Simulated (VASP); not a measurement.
# InGaP2 (P1) in VASP: notebook, part 3 of 4

VASP 6.6.1. Earlier steps stand in the parts before.

## (5) Single point, PBEsol

Input file INCAR:

```
ALGO = Fast
EDIFF = 1E-6
ENCUT = 520
GGA = PS
ISIF = 2
ISMEAR = -1
LASPH = T
LCHARG = F
LREAL = Auto
LWAVE = F
NBANDS = 86
NELM = 100
PREC = Accurate
SIGMA = 0.1551
```

Input file KPOINTS:

```
Automatic mesh
0
Gamma
  2 2 2
  0.5 0.5 0.5
```

Input file POSCAR:

```
InGaP2
1.0
    4.1342684950      7.1607630855      0.0000000000
    8.2685369901      0.0000000000      0.0000000000
    4.1342684950      2.3869210285     -6.7644609593
In Ga P
4 4 8
Direct
    0.4746861332      0.5010161410      0.5264422430
    0.4981666836      0.0064965905      0.5196570756
   -0.0026285718      0.5065144059      0.4591591287
    0.0091528089     -0.0004494553      0.5287095338
   -0.0246512556      0.0161495137      0.9869475247
    0.0265302237      0.4610229323      1.0180845217
    0.5293327804     -0.0185937184      1.0198181409
    0.4981526380      0.4965059466      0.9756367935
    0.1303672259      0.1392196157      0.6268942973
    0.1042039741      0.6305029788      0.6121367282
    0.6260348062      0.1287588420      0.6485108017
    0.6225436140      0.6202772961      0.6259820295
    0.6570541394      0.6437922900      0.0394646376
    0.6235030243      0.1395317409      0.1117094185
    0.1272128951      0.6375287133      0.0884748990
    0.1231945304      0.1149291983      0.1085143376
```

Potentials or basis: VASP PAW PBE potentials, release 64 (In_d, Ga_d, P).

Run with:

```console
cat potpaw_PBE.64/In_d/POTCAR potpaw_PBE.64/Ga_d/POTCAR potpaw_PBE.64/P/POTCAR > POTCAR
mpirun -np 1 vasp_std > vasp.out
```

OUTCAR:

```text
EDIFF = 1E-6
   ENCUT = 520
   GGA = PS
   ISIF = 2
   ISMEAR = -1
   LASPH = T
   LREAL = Auto
   NELM = 100
   PREC = Accurate

 ion  position               nearest neighbor table
   1  0.475  0.501  0.526-  12 2.48  10 2.52  11 2.52  13 3.30   4 3.99   2 4.02
   2  0.498  0.006  0.520-   9 2.49  11 2.56  12 2.62  14 2.76   1 4.02
   3  0.997  0.507  0.459-  15 2.51   9 2.52  12 2.55  10 2.60   4 3.89
   4  0.009  1.000  0.529-   9 2.43  10 2.54  11 2.59  16 2.87   3 3.89   1 3.99
   5  0.975  0.016  0.987-  14 2.38   9 2.45  16 2.49  15 2.56
   6  0.027  0.461  0.018-  16 2.36  15 2.39  13 2.60  10 2.78
   7  0.529  0.981  0.020-  14 2.34  13 2.39  11 2.52  16 2.77
   8  0.498  0.497  0.976-  12 2.37  14 2.42  15 2.51  13 2.53
   9  0.130  0.139  0.627-   4 2.43   5 2.45   2 2.49   3 2.52
  10  0.104  0.631  0.612-   1 2.52   4 2.54   3 2.60   6 2.78
  11  0.626  0.129  0.649-   7 2.52   1 2.52   2 2.56   4 2.59
  12  0.623  0.620  0.626-   8 2.37   1 2.48   3 2.55   2 2.62
  13  0.657  0.644  0.039-   7 2.39   8 2.53   6 2.60   1 3.30
  14  0.624  0.140  0.112-   7 2.34   5 2.38   8 2.42   2 2.76
  15  0.127  0.638  0.088-   6 2.39   8 2.51   3 2.51   5 2.56
  16  0.123  0.115  0.109-   6 2.36   5 2.49   7 2.77   4 2.87

  LATTYP: Found a trigonal (rhomboedric) cell.
 ALAT       =     8.2793417646
 COS(alpha) =     0.5013041767

  Lattice vectors:

 A1 = (   0.0000000000,  -4.7738420570,  -6.7644609593)
 A2 = (  -4.1342684951,   2.3869210285,  -6.7644609593)
 A3 = (   4.1342684950,   2.3869210285,  -6.7644609593)

Analysis of symmetry for initial positions (statically):
=====================================================================
 Subroutine PRICEL returns:
 Original cell was already a primitive cell.

 Routine SETGRP: Setting up the symmetry group for a
 trigonal (rhombohedral) supercell.

 Subroutine GETGRP returns: Found  1 space group operations
 (whereof  1 operations were pure point group operations)
 out of a pool of 12 trial point group operations.

The static configuration has the point symmetry C_1 .

Analysis of symmetry for dynamics (positions and initial velocities):
=====================================================================
 Subroutine PRICEL returns:
 Original cell was already a primitive cell.

 Routine SETGRP: Setting up the symmetry group for a
 trigonal (rhombohedral) supercell.

 Subroutine GETGRP returns: Found  1 space group operations
 (whereof  1 operations were pure point group operations)
 out of a pool of 12 trial point group operations.

The dynamic configuration has the point symmetry C_1 .

 Subroutine INISYM returns: Found  1 space group operations
 (whereof  1 operations are pure point group operations),
 and found     1 'primitive' translations

----------------------------------------------------------------------------------------

                                     Primitive cell

  volume of cell :     400.5172

  direct lattice vectors                    reciprocal lattice vectors
     4.134268495  7.160763086  0.000000000     0.000000000  0.139649921  0.049277146
     8.268536990  0.000000000  0.000000000     0.120940379 -0.069824961  0.049277146
[... 77 lines left out ...]
  0.500000  0.250000  0.500000      2.000000
 -0.250000  0.500000  0.500000      2.000000
 -0.250000 -0.250000  0.250000      2.000000
 -0.000000 -0.250000  0.500000      2.000000
  0.250000  0.000000  0.500000      2.000000
   k-points           NKPTS =     12   k-points in BZ     NKDIM =     12   number of bands    NBANDS=     86
   number of dos      NEDOS =    301   number of ions     NIONS =     16
   total plane-waves  NPLWV = 262144
   dimension x,y,z NGX =    64 NGY =   64 NGZ =   64
   dimension x,y,z NGXF=   128 NGYF=  128 NGZF=  128
   ions per type =               4   4   8
   NGX,Y,Z   is equivalent  to a cutoff of  12.87, 12.87, 12.85 a.u.
   NGXF,Y,Z  is equivalent  to a cutoff of  25.74, 25.74, 25.70 a.u.
 SYSTEM =  unknown system
   PREC   = accura    normal or accurate (medium, high low for compatibility)
   ISTART =      0    job   : 0-new  1-cont  2-samecut
   ICHARG =      2    charge: 1-file 2-atom 10-const
   ISPIN  =      1    spin polarized calculation?
   LNONCOLLINEAR =      F non collinear calculations
   LSORBIT =      F    spin-orbit coupling
   LASPH  =      T    aspherical Exc in radial PAW
   ENCUT  =  520.0 eV  38.22 Ry    6.18 a.u.  15.37 15.37 15.39*2*pi/ulx,y,z
   NELM   =    100;   NELMIN=  2; NELMDL= -5     # of ELM steps
   EDIFF  = 0.1E-05   stopping-criterion for ELM
   LREAL  =      T    real-space projection
   EDIFFG = 0.1E-04   stopping-criterion for IOM
   NSW    =      0    number of steps for IOM
   IBRION =     -1    ionic relax: 0-MD 1-quasi-New 2-CG
   NFREE  =      0    steps in history (QN), initial steepest desc. (CG)
   ISIF   =      2    stress and relaxation
   ISYM   =      2    0-nonsym 1-usesym 2-fastsym
   POTIM  = 0.5000    time-step for ionic-motion
   TEBEG  =    0.0;   TEEND  =   0.0 temperature during run
   PSTRESS=    0.0 pullay stress
   NELECT =     144.0000    total number of electrons
   NUPDOWN=      -1.0000    fix difference up-down
   EMIN   =  10.00;   EMAX   =-10.00  energy-range for DOS
   EFERMI =   0.00;   METHOD = LEGACY
   ISMEAR =    -1;   SIGMA  =   0.16  broadening in eV -4-tet -1-fermi 0-gaus
   EFERMI_NEDOS =   21; number of points for ismear=-14 and -15
   IALGO  =     68    algorithm
   IMIX   =      4    mixing-type and parameters
     AMIX     =   0.40;   BMIX     =  1.00
     AMIX_MAG =   1.60;   BMIX_MAG =  1.00
  volume/ion in A,a.u.               =      25.03       168.93
  Fermi-wavevector in a.u.,A,eV,Ry     =   1.164095  2.199821 18.437504  1.355118
  Thomas-Fermi vector in A             =   2.300638
   LORBIT       =      0    0 simple, 1 ext, 2 COOP (PROOUT), +10 PAW based schemes
   GGA     = PS    functional components
   LHFCALC =     F    Hartree Fock is set to
   AEXX    =    0.0000 exact exchange contribution
   IVDW    =     0    specifies the selected vdW correction
   LEPSILON=     F    determine dielectric tensor
   LRPA    =     F    only Hartree local field effects (RPA)
 non-spin polarized calculation
 RMM-DIIS sequential band-by-band and
  energy-cutoff  :      520.00
  volume of cell :      400.52
 maximum number of plane-waves:     10797
 NGX is ok and might be reduce to    64
   NGX = 31   NGY = 31   NGZ = 31

 number of electron     144.0000006 magnetization

 Free energy of the ion-electron system (eV)
  ---------------------------------------------------
  ext. energy  EPLUGINS =         0.00000000
  ---------------------------------------------------
  free energy    TOTEN  =       -72.98082775 eV

  energy without entropy =      -72.87840547  energy(sigma->0) =      -72.92961661

 E-fermi :   4.6206     XC(G=0):  -9.3140

 val. band max:        4.4214074040   @ k =   0.2500   0.2500   0.2500
 cond. band min:       4.7300929086   @ k =   0.2500   0.2500   0.2500
 fundamental gap:      0.3086855047
 Fermi energy:         4.6206018635

 k-point     1 :       0.2500    0.2500    0.2500
  band No.  band energies     occupation
      1     -10.8749      2.00000
      2     -10.8589      2.00000
      3     -10.8494      2.00000
      4     -10.7919      2.00000
      5     -10.7839      2.00000
      6     -10.7724      2.00000
[... 1033 lines left out ...]
     83       7.5648      0.00000
     84       7.9204      0.00000
 [bands above 84 left out]

------------------------ aborting loop because EDIFF is reached ----------------------------------------

  FORCE on cell =-STRESS in cart. coord.  units (eV):
  Direction    XX          YY          ZZ          XY          YZ          ZX
  --------------------------------------------------------------------------------------
  -------------------------------------------------------------------------------------
  Total      -10.1695396    -11.0063733    -12.2743987      0.3745098     -0.0841914     -0.2778263
  in kB      -40.6809141    -44.0284755    -49.1009204      1.4981408     -0.3367886     -1.1113805
  external PRESSURE =     -44.6034367 kB  Pullay stress =       0.0000000 kB

 VOLUME and BASIS-vectors are now :
 -----------------------------------------------------------------------------
  energy-cutoff  :      520.00
  volume of cell :      400.52
      direct lattice vectors                 reciprocal lattice vectors
     4.134268495  7.160763086  0.000000000     0.000000000  0.139649921  0.049277146
     8.268536990  0.000000000  0.000000000     0.120940379 -0.069824961  0.049277146
     4.134268495  2.386921029 -6.764460959     0.000000000  0.000000000 -0.147831439

 POSITION                                       TOTAL-FORCE (eV/Angst)
 -----------------------------------------------------------------------------------
      8.28160      4.65569     -3.56110        -0.378912     -0.348314      1.129574
      4.26167      4.80763     -3.51520        -0.092253      0.807836      0.358762
     10.20982      8.23792     -3.10596         0.713954      0.124771     -0.553237
     10.48849      1.32753     -3.57644        -1.224926     -0.817423      1.181670
      8.24619      9.34001     -6.67617         0.379479      0.805158      0.104631
      3.99643      0.23314     -0.12233        -0.254200     -1.406450      1.171087
[... 8 lines left out ...]
      6.16314      1.12212     -0.59849         0.055446      0.177838      0.440473
      1.90824      1.14118     -0.73404         0.345026      0.896692     -0.697129
 -----------------------------------------------------------------------------------
    total drift:                                0.006327      0.000793     -0.002268

  FREE ENERGIE OF THE ION-ELECTRON SYSTEM (eV)
  ---------------------------------------------------
  free  energy   TOTEN  =       -72.9808277499 eV

  energy  without entropy=      -72.8784054681  energy(sigma->0) =      -72.92961661
```

Run time: 9.9 min. Hardware: 1 thread of Intel Xeon 6975P-C (Granite Rapids), shared host; peak memory 0.71 GiB.

What came out:

```
Free energy            : -72.9808 eV
Pressure               : -4.5 GPa
Largest force          : 1.888 eV/Å
Band gap on the k mesh : 0.31 eV, direct
```

Forces on the atoms (eV/Å):
```
In  -0.379 -0.348  1.130
In  -0.092  0.808  0.359
In   0.714  0.125 -0.553
In  -1.225 -0.817  1.182
Ga   0.379  0.805  0.105
Ga  -0.254 -1.406  1.171
Ga  -0.890 -1.249  0.902
Ga   0.896  0.149 -0.176
P    0.111 -0.136 -0.725
P    0.108  0.558 -0.886
P   -0.116  0.121 -0.279
P    0.438 -0.256  0.195
P   -0.119  0.518 -1.418
P    0.028  0.054 -0.748
P    0.055  0.178  0.440
P    0.345  0.897 -0.697
```

Levels at points of the mesh, in eV from the valence-band top:
| k point | band 69 | band 70 | band 71 | band 72 | band 73 | band 74 | band 75 | band 76 |
| --- | --- | --- | --- | --- | --- | --- | --- | --- |
| (0.25, 0.25, 0.25) | -1.30 | -0.97 | -0.72 | 0.00 | 0.31 | 1.10 | 1.12 | 1.15 |

Caveat: the PAW data sets were made with another functional, which shifts forces and pressure a little; spin-orbit coupling is left out, which moves the levels of the heavy elements.

(Part 3 of 4 ends here.)
